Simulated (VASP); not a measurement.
# NbN with LDA: from relaxation to properties, part 5 of 6

What structure does NbN take at this level, and what are its properties? The start is a cell from a database of measured crystal structures.

VASP 6.6.1; LDA; plane waves and PAW (Nb_sv, N).

Still holding for the runs below: The k-mesh is coarse for a metal.

So far. Step 6 (Density of states (LDA)): The finer mesh and the other smearing move the Fermi level by -0.07 eV from the 8×8×4 run, one measure of the sampling error in the zero of the bands above. Of the states within 0.3 eV of the Fermi level, the largest shares in the PAW spheres are Nb d 65 % and N p 7 %. The rest lies in smaller channels or between the spheres. Step 7 (Zone-centre phonons (LDA)): The three acoustic modes lie within 1.6 cm⁻¹ of zero, and all others are real.

### Step 8. Volume scan with LDA, volume scale 0.94

An equation of state needs energies on both sides of the minimum, all on one mesh and cutoff.

File INCAR:

```
SYSTEM = NbN
PREC = Accurate
ENCUT = 520
EDIFF = 1E-06
NELM = 100
ISMEAR = 0
SIGMA = 0.05
LREAL = .FALSE.
ALGO = Normal
GGA = CA
NBANDS = 24
LASPH = .TRUE.
LORBIT = 11
LWAVE = .FALSE.
LCHARG = .FALSE.
KPAR = 4
ISIF = 2
```

File POSCAR:

```
NbN
1.0
    2.8840434383      0.0000000000      0.0000000000
   -1.4420217191      2.4976548832      0.0000000000
    0.0000000000      0.0000000000      5.3567553143
Nb N
2 2
Direct
    0.3333333333      0.6666666667      0.2500000000
    0.6666666667      0.3333333333      0.7500000000
    0.0000000000      0.0000000000      0.0000000000
    0.0000000000      0.0000000000      0.5000000000
```

File KPOINTS:

```
Automatic mesh
0
Gamma
8 8 4
0 0 0
```

PAW data sets: Nb_sv and N (LDA family, release 64).

The run is started by

```sh
$ mpirun -np 4 vasp_std
```

The log of the run:

```text
[... set-up lines as in an earlier step ...]
 entering main loop
       N       E                     dE             d eps       ncg     rms          rms(c)
DAV:   1     0.446978421894E+03    0.44698E+03   -0.20032E+04  1440   0.163E+03
DAV:   2    -0.136884185151E+02   -0.46067E+03   -0.44854E+03  1768   0.670E+02
DAV:   3    -0.504708032064E+02   -0.36782E+02   -0.36004E+02  2632   0.149E+02
DAV:   4    -0.522907069144E+02   -0.18199E+01   -0.18160E+01  2136   0.272E+01
DAV:   5    -0.523618926696E+02   -0.71186E-01   -0.71164E-01  2432   0.574E+00    0.197E+01
DAV:   6    -0.462172037092E+02    0.61447E+01   -0.33669E+01  2208   0.412E+01    0.682E+00
DAV:   7    -0.461423854812E+02    0.74818E-01   -0.24968E+00  2712   0.109E+01    0.447E+00
DAV:   8    -0.461231051729E+02    0.19280E-01   -0.24332E-01  1912   0.337E+00    0.102E+00
DAV:   9    -0.461190948452E+02    0.40103E-02   -0.51457E-02  2688   0.185E+00    0.389E-01
DAV:  10    -0.461192683513E+02   -0.17351E-03   -0.40566E-03  2080   0.671E-01    0.169E-01
DAV:  11    -0.461192311423E+02    0.37209E-04   -0.81336E-04  2128   0.252E-01    0.370E-02
DAV:  12    -0.461192301052E+02    0.10372E-05   -0.43747E-05  2416   0.564E-02    0.204E-02
DAV:  13    -0.461192299326E+02    0.17255E-06   -0.25099E-06  1544   0.196E-02
   1 F= -.46119230E+02 E0= -.46119220E+02  d E =-.205231E-04
```

Run time: 9.8 s. Hardware: 4 MPI ranks of AMD EPYC 7R43, shared host; peak memory 0.49 GiB; 37 s of CPU time.

From OUTCAR (step 8):

```text
   ENCUT  =  520.0 eV  38.22 Ry    6.18 a.u.   5.36  5.36  9.96*2*pi/ulx,y,z

   NELECT =      36.0000    total number of electrons

 E-fermi :  15.1056

 k-point     1 :       0.0000    0.0000    0.0000
  band No.  band energies     occupation
    ...
     15      10.4430      2.00000
     16      11.7628      2.00000
     17      12.0906      2.00000
     18      13.7492      2.00000
     19      13.7492      2.00000
     20      15.2381      0.00018
     21      15.2381      0.00018
     22      15.7043      0.00000
     23      18.0499      0.00000
     24      18.9803      0.00000

  Total        6.0639117      6.0639117      6.1796886      0.0000000      0.0000000      0.0000000
  in kB      251.7835885    251.7835885    256.5908336      0.0000000      0.0000000      0.0000000
  external PRESSURE =     253.3860036 kB  Pullay stress =       0.0000000 kB

 POSITION                                       TOTAL-FORCE (eV/Angst)
 -----------------------------------------------------------------------------------
     -0.00000      1.66510      1.33919        -0.000000      0.000000      0.000000
      1.44202      0.83255      4.01757         0.000000     -0.000000      0.000000
      0.00000      0.00000      0.00000        -0.000000      0.000000      0.000000
      0.00000      0.00000      2.67838        -0.000000      0.000000      0.000000
 -----------------------------------------------------------------------------------
    total drift:                               -0.000000      0.000000     -0.000000

  FREE ENERGIE OF THE ION-ELECTRON SYSTEM (eV)
  ---------------------------------------------------
  free  energy   TOTEN  =       -46.1192299326 eV

  energy  without entropy=      -46.1192094095  energy(sigma->0) =      -46.11921967

[... 4 parts as in an earlier step ...]

[... 12 further parts left out ...]
```

The scan keeps the cell's shape and the fractional positions fixed.

Numbers from this step:

```yaml
scf_cycles: 13
irreducible_k_points: 30
free_energy_toten: -46.12 eV
fermi_energy: 15.11 eV
pressure: 25.34 GPa
```

The pressure here is 25.34 GPa.

### Step 9. Volume scan with LDA, volume scale 0.96

INCAR is that of step 8.

File POSCAR:

```
NbN
1.0
    2.9043542726      0.0000000000      0.0000000000
   -1.4521771362      2.5152445817      0.0000000000
    0.0000000000      0.0000000000      5.3944801862
Nb N
2 2
Direct
    0.3333333333      0.6666666667      0.2500000000
    0.6666666667      0.3333333333      0.7500000000
    0.0000000000      0.0000000000      0.0000000000
    0.0000000000      0.0000000000      0.5000000000
```

KPOINTS is that of step 8.

The run is started by

```sh
$ mpirun -np 4 vasp_std
```

The log of the run:

```text
[... set-up lines as in an earlier step ...]
 entering main loop
       N       E                     dE             d eps       ncg     rms          rms(c)
DAV:   1     0.440918645226E+03    0.44092E+03   -0.20168E+04  1448   0.162E+03
DAV:   2    -0.143900138037E+02   -0.45531E+03   -0.44110E+03  1720   0.663E+02
DAV:   3    -0.506980340186E+02   -0.36308E+02   -0.35478E+02  2696   0.149E+02
DAV:   4    -0.524177373289E+02   -0.17197E+01   -0.17106E+01  2168   0.266E+01
DAV:   5    -0.524920614461E+02   -0.74324E-01   -0.74302E-01  2528   0.576E+00    0.192E+01
DAV:   6    -0.463468494516E+02    0.61452E+01   -0.34193E+01  2208   0.411E+01    0.663E+00
DAV:   7    -0.462503965429E+02    0.96453E-01   -0.25777E+00  2680   0.111E+01    0.427E+00
DAV:   8    -0.462301274745E+02    0.20269E-01   -0.29155E-01  1992   0.355E+00    0.995E-01
DAV:   9    -0.462257110189E+02    0.44165E-02   -0.67481E-02  2688   0.199E+00    0.423E-01
DAV:  10    -0.462257152791E+02   -0.42602E-05   -0.54539E-03  2160   0.764E-01    0.169E-01
DAV:  11    -0.462256660614E+02    0.49218E-04   -0.85089E-04  2144   0.267E-01    0.431E-02
DAV:  12    -0.462256643019E+02    0.17595E-05   -0.37763E-05  2328   0.511E-02    0.227E-02
DAV:  13    -0.462256648516E+02   -0.54971E-06   -0.98925E-06  2128   0.351E-02
   1 F= -.46225665E+02 E0= -.46225645E+02  d E =-.406494E-04
```

Wall time 10 s (4 MPI ranks); peak memory 0.47 GiB.

OUTCAR, selected parts (step 9):

```text
   ENCUT  =  520.0 eV  38.22 Ry    6.18 a.u.   5.40  5.40 10.03*2*pi/ulx,y,z

   NELECT =      36.0000    total number of electrons

 E-fermi :  14.7271

 k-point     1 :       0.0000    0.0000    0.0000
  band No.  band energies     occupation
    ...
     15      10.1790      2.00000
     16      11.4862      2.00000
     17      11.7708      2.00000
     18      13.4248      2.00000
     19      13.4248      2.00000
     20      14.8726      0.00004
     21      14.8726      0.00004
     22      15.3335      0.00000
     23      17.5760      0.00000
     24      18.5110      0.00000

  Total        3.9111155      3.9111155      3.9971104      0.0000000      0.0000000      0.0000000
  in kB      159.0126970    159.0126970    162.5089601      0.0000000      0.0000000      0.0000000
  external PRESSURE =     160.1781180 kB  Pullay stress =       0.0000000 kB

 POSITION                                       TOTAL-FORCE (eV/Angst)
 -----------------------------------------------------------------------------------
     -0.00000      1.67683      1.34862        -0.000000      0.000000      0.000000
      1.45218      0.83841      4.04586         0.000000     -0.000000      0.000000
      0.00000      0.00000      0.00000        -0.000000      0.000000      0.000000
      0.00000      0.00000      2.69724        -0.000000      0.000000      0.000000
 -----------------------------------------------------------------------------------
    total drift:                                0.000000     -0.000000      0.000000

  FREE ENERGIE OF THE ION-ELECTRON SYSTEM (eV)
  ---------------------------------------------------
  free  energy   TOTEN  =       -46.2256648516 eV

  energy  without entropy=      -46.2256242022  energy(sigma->0) =      -46.22564453

[... 5 parts as in an earlier step ...]

[... 11 further parts left out ...]
```

This step gave:

```yaml
free_energy_toten: -46.23 eV
fermi_energy: 14.73 eV
pressure: 16.02 GPa
```

The pressure falls from 25.34 to 16.02 GPa.

The run ends at a pressure of 16.02 GPa.

### Step 10. Volume scan with LDA, volume scale 0.98

INCAR is that of step 9.

File POSCAR:

```
NbN
1.0
    2.9243849350      0.0000000000      0.0000000000
   -1.4621924675      2.5325916442      0.0000000000
    0.0000000000      0.0000000000      5.4316846735
Nb N
2 2
Direct
    0.3333333333      0.6666666667      0.2500000000
    0.6666666667      0.3333333333      0.7500000000
    0.0000000000      0.0000000000      0.0000000000
    0.0000000000      0.0000000000      0.5000000000
```

KPOINTS is that of step 9.

The run is started by

```sh
$ mpirun -np 4 vasp_std
```

The log of the run:

```text
[... set-up lines as in an earlier step ...]
 entering main loop
       N       E                     dE             d eps       ncg     rms          rms(c)
DAV:   1     0.442537744944E+03    0.44254E+03   -0.20171E+04  1440   0.162E+03
DAV:   2    -0.140580758700E+02   -0.45660E+03   -0.44244E+03  1760   0.660E+02
DAV:   3    -0.507140246450E+02   -0.36656E+02   -0.36354E+02  2664   0.151E+02
DAV:   4    -0.525034163622E+02   -0.17894E+01   -0.17866E+01  2224   0.263E+01
[...]
DAV:  11    -0.462865849888E+02    0.58219E-04   -0.54023E-04  2248   0.263E-01    0.410E-02
DAV:  12    -0.462865825270E+02    0.24618E-05   -0.20795E-05  2256   0.464E-02    0.149E-02
DAV:  13    -0.462865827200E+02   -0.19305E-06   -0.18661E-06  1456   0.186E-02
   1 F= -.46286583E+02 E0= -.46286548E+02  d E =-.703652E-04
```

Elapsed: 10 s, on 4 MPI ranks; peak memory 0.47 GiB.

From OUTCAR (step 10):

```text
  Total        1.8855299      1.8855299      1.9429681      0.0000000      0.0000000      0.0000000
  in kB       75.0947782     75.0947782     77.3823632      0.0000000      0.0000000      0.0000000
  external PRESSURE =      75.8573065 kB  Pullay stress =       0.0000000 kB

 POSITION                                       TOTAL-FORCE (eV/Angst)
 -----------------------------------------------------------------------------------
     -0.00000      1.68839      1.35792        -0.000000      0.000000      0.000000
      1.46219      0.84420      4.07376         0.000000      0.000000      0.000000
      0.00000      0.00000      0.00000        -0.000000      0.000000      0.000000
      0.00000      0.00000      2.71584        -0.000000      0.000000      0.000000
 -----------------------------------------------------------------------------------
    total drift:                               -0.000000      0.000000     -0.000000

  FREE ENERGIE OF THE ION-ELECTRON SYSTEM (eV)
  ---------------------------------------------------
  free  energy   TOTEN  =       -46.2865827200 eV

  energy  without entropy=      -46.2865123548  energy(sigma->0) =      -46.28654754

[... 1 part as in an earlier step ...]

[... 2 further parts left out ...]
[key lines of the parts left out:]
E-fermi :  14.3627
```

The pressure falls from 16.02 to 7.59 GPa.

The run ends at a pressure of 7.59 GPa.

### Step 11. Volume scan with LDA, volume scale 1

INCAR is that of step 10.

File POSCAR:

```
NbN
1.0
    2.9441448921      0.0000000000      0.0000000000
   -1.4720724460      2.5497042690      0.0000000000
    0.0000000000      0.0000000000      5.4683863589
Nb N
2 2
Direct
    0.3333333333      0.6666666667      0.2500000000
    0.6666666667      0.3333333333      0.7500000000
    0.0000000000      0.0000000000      0.0000000000
    0.0000000000      0.0000000000      0.5000000000
```

KPOINTS is that of step 10.

The run is started by

```sh
$ mpirun -np 4 vasp_std
```

The log of the run:

```text
[... set-up lines as in an earlier step ...]
 entering main loop
       N       E                     dE             d eps       ncg     rms          rms(c)
[... 1 cycle as in an earlier step ...]
DAV:   2    -0.100564472519E+02   -0.45083E+03   -0.43799E+03  1736   0.657E+02
DAV:   3    -0.507068617118E+02   -0.40650E+02   -0.40011E+02  2704   0.153E+02
DAV:   4    -0.525155401847E+02   -0.18087E+01   -0.18057E+01  2144   0.270E+01
DAV:   5    -0.526285341606E+02   -0.11299E+00   -0.11295E+00  2512   0.665E+00    0.183E+01
DAV:   6    -0.465145605129E+02    0.61140E+01   -0.36006E+01  2232   0.408E+01    0.640E+00
[... 2 cycles as in an earlier step ...]
DAV:   9    -0.463065114916E+02    0.37217E-02   -0.46301E-02  2584   0.165E+00    0.395E-01
[... 2 cycles as in an earlier step ...]
DAV:  12    -0.463065691393E+02    0.17017E-05   -0.20237E-05  2248   0.422E-02    0.137E-02
DAV:  13    -0.463065692247E+02   -0.85394E-07   -0.18650E-06  1472   0.202E-02
   1 F= -.46306569E+02 E0= -.46306514E+02  d E =-.110624E-03
```

It took 10 s on 4 MPI ranks; peak memory 0.49 GiB.

Parts of OUTCAR (step 11):

```text
  Total       -0.0073278     -0.0073278      0.0254217     -0.0000000      0.0000000     -0.0000000
  in kB       -0.2860062     -0.2860062      0.9922158     -0.0000000      0.0000000     -0.0000000
  external PRESSURE =       0.1400678 kB  Pullay stress =       0.0000000 kB

 POSITION                                       TOTAL-FORCE (eV/Angst)
 -----------------------------------------------------------------------------------
     -0.00000      1.69980      1.36710        -0.000000      0.000000      0.000000
      1.47207      0.84990      4.10129         0.000000      0.000000      0.000000
      0.00000      0.00000      0.00000         0.000000     -0.000000      0.000000
      0.00000      0.00000      2.73419         0.000000     -0.000000      0.000000
 -----------------------------------------------------------------------------------
    total drift:                               -0.000000      0.000000     -0.000000

[... 4 parts as in an earlier step ...]

[... 1 further part left out ...]
[key lines of the parts left out:]
E-fermi :  14.0110
```

The pressure falls from 7.59 to 0.01 GPa.

The run ends at a pressure of 0.01 GPa.

### Step 12. Volume scan with LDA, volume scale 1.02

INCAR is that of step 11.

File POSCAR:

```
NbN
1.0
    2.9636431086      0.0000000000      0.0000000000
   -1.4818215543      2.5665902198      0.0000000000
    0.0000000000      0.0000000000      5.5046018935
Nb N
2 2
Direct
    0.3333333333      0.6666666667      0.2500000000
    0.6666666667      0.3333333333      0.7500000000
    0.0000000000      0.0000000000      0.0000000000
    0.0000000000      0.0000000000      0.5000000000
```

KPOINTS is that of step 11.

The run is started by

```sh
$ mpirun -np 4 vasp_std
```

The log of the run:

```text
[... set-up lines as in an earlier step ...]
 entering main loop
       N       E                     dE             d eps       ncg     rms          rms(c)
DAV:   1     0.425087543366E+03    0.42509E+03   -0.20021E+04  1440   0.161E+03
DAV:   2    -0.129502003510E+02   -0.43804E+03   -0.42622E+03  1744   0.649E+02
DAV:   3    -0.507281799598E+02   -0.37778E+02   -0.36880E+02  2648   0.147E+02
DAV:   4    -0.525564742026E+02   -0.18283E+01   -0.18230E+01  2256   0.269E+01
[...]
DAV:  11    -0.462896857694E+02    0.65917E-04   -0.56576E-04  2160   0.244E-01    0.393E-02
DAV:  12    -0.462896838471E+02    0.19223E-05   -0.21644E-05  2248   0.430E-02    0.139E-02
DAV:  13    -0.462896838783E+02   -0.31146E-07   -0.21959E-06  1488   0.218E-02
   1 F= -.46289684E+02 E0= -.46289605E+02  d E =-.158242E-03
```

Run time: 10 s. Hardware: 4 MPI ranks; peak memory 0.49 GiB; 38 s of CPU time.

From OUTCAR (step 12):

```text
  Total       -1.7772575     -1.7772575     -1.7663351      0.0000000      0.0000000      0.0000000
  in kB      -68.0068366    -68.0068366    -67.5888932      0.0000000      0.0000000      0.0000000
  external PRESSURE =     -67.8675221 kB  Pullay stress =       0.0000000 kB

 POSITION                                       TOTAL-FORCE (eV/Angst)
 -----------------------------------------------------------------------------------
     -0.00000      1.71106      1.37615         0.000000     -0.000000      0.000000
      1.48182      0.85553      4.12845        -0.000000      0.000000      0.000000
      0.00000      0.00000      0.00000         0.000000      0.000000      0.000000
      0.00000      0.00000      2.75230         0.000000      0.000000      0.000000
 -----------------------------------------------------------------------------------
    total drift:                                0.000000     -0.000000      0.000000

  FREE ENERGIE OF THE ION-ELECTRON SYSTEM (eV)
  ---------------------------------------------------
  free  energy   TOTEN  =       -46.2896838783 eV

  energy  without entropy=      -46.2895256360  energy(sigma->0) =      -46.28960476

[... 1 part as in an earlier step ...]

[... 2 further parts left out ...]
[key lines of the parts left out:]
E-fermi :  13.6714
```

The pressure falls from 0.01 to -6.79 GPa.

The run ends at a pressure of -6.79 GPa.

### Step 13. Volume scan with LDA, volume scale 1.04

INCAR is that of step 12.

File POSCAR:

```
NbN
1.0
    2.9828880836      0.0000000000      0.0000000000
   -1.4914440418      2.5832568571      0.0000000000
    0.0000000000      0.0000000000      5.5403470632
Nb N
2 2
Direct
    0.3333333333      0.6666666667      0.2500000000
    0.6666666667      0.3333333333      0.7500000000
    0.0000000000      0.0000000000      0.0000000000
    0.0000000000      0.0000000000      0.5000000000
```

KPOINTS is that of step 12.

The run is started by

```sh
$ mpirun -np 4 vasp_std
```

The log of the run:

```text
[... set-up lines as in an earlier step ...]
 entering main loop
       N       E                     dE             d eps       ncg     rms          rms(c)
DAV:   1     0.435276294032E+03    0.43528E+03   -0.19836E+04  1440   0.161E+03
DAV:   2    -0.142752700155E+02   -0.44955E+03   -0.43734E+03  1792   0.662E+02
DAV:   3    -0.505856663188E+02   -0.36310E+02   -0.35622E+02  2656   0.147E+02
DAV:   4    -0.525468015782E+02   -0.19611E+01   -0.19539E+01  2192   0.268E+01
[...]
DAV:  11    -0.462397292738E+02    0.58294E-04   -0.60246E-04  2208   0.263E-01    0.386E-02
DAV:  12    -0.462397271717E+02    0.21021E-05   -0.22408E-05  2320   0.458E-02    0.136E-02
DAV:  13    -0.462397272927E+02   -0.12098E-06   -0.17863E-06  1504   0.202E-02
   1 F= -.46239727E+02 E0= -.46239622E+02  d E =-.211545E-03
```

Elapsed: 10 s, on 4 MPI ranks; peak memory 0.49 GiB; 39 s of CPU time.

OUTCAR, selected parts (step 13):

```text
  Total       -3.4360394     -3.4360394     -3.4444931      0.0000000      0.0000000     -0.0000000
  in kB     -128.9517371   -128.9517371   -129.2689978      0.0000000      0.0000000     -0.0000000
  external PRESSURE =    -129.0574907 kB  Pullay stress =       0.0000000 kB

 POSITION                                       TOTAL-FORCE (eV/Angst)
 -----------------------------------------------------------------------------------
     -0.00000      1.72217      1.38509        -0.000000     -0.000000      0.000000
      1.49144      0.86109      4.15526         0.000000      0.000000      0.000000
      0.00000      0.00000      0.00000        -0.000000     -0.000000      0.000000
      0.00000      0.00000      2.77017        -0.000000     -0.000000      0.000000
 -----------------------------------------------------------------------------------
    total drift:                               -0.000000      0.000000     -0.000000

  FREE ENERGIE OF THE ION-ELECTRON SYSTEM (eV)
  ---------------------------------------------------
  free  energy   TOTEN  =       -46.2397272927 eV

  energy  without entropy=      -46.2395157477  energy(sigma->0) =      -46.23962152

[... 1 part as in an earlier step ...]

[... 2 further parts left out ...]
[key lines of the parts left out:]
E-fermi :  13.3435
```

The pressure falls from -6.79 to -12.91 GPa.

The run ends at a pressure of -12.91 GPa.

[end of part 5 of 6]

[Lines on the potential files, build, host, timing and source positions are cut from VASP's logs without a mark.]

[Logs are printed without paths, hosts, clocks, repeated set-up lines and the standing remarks that a program may print on its own settings, such as how far it seeks lower states.]

[Hosts, paths, dates, database ids (printed as entryN), source tags and the programs' standing remarks are cut or masked in the printed files.]

[A measured line is paired with the nearest computed mode of its activity, which favours agreement.]

[In band tables of VASP the shares of atoms and orbitals are scaled to a sum of 1 inside the atoms' spheres.]
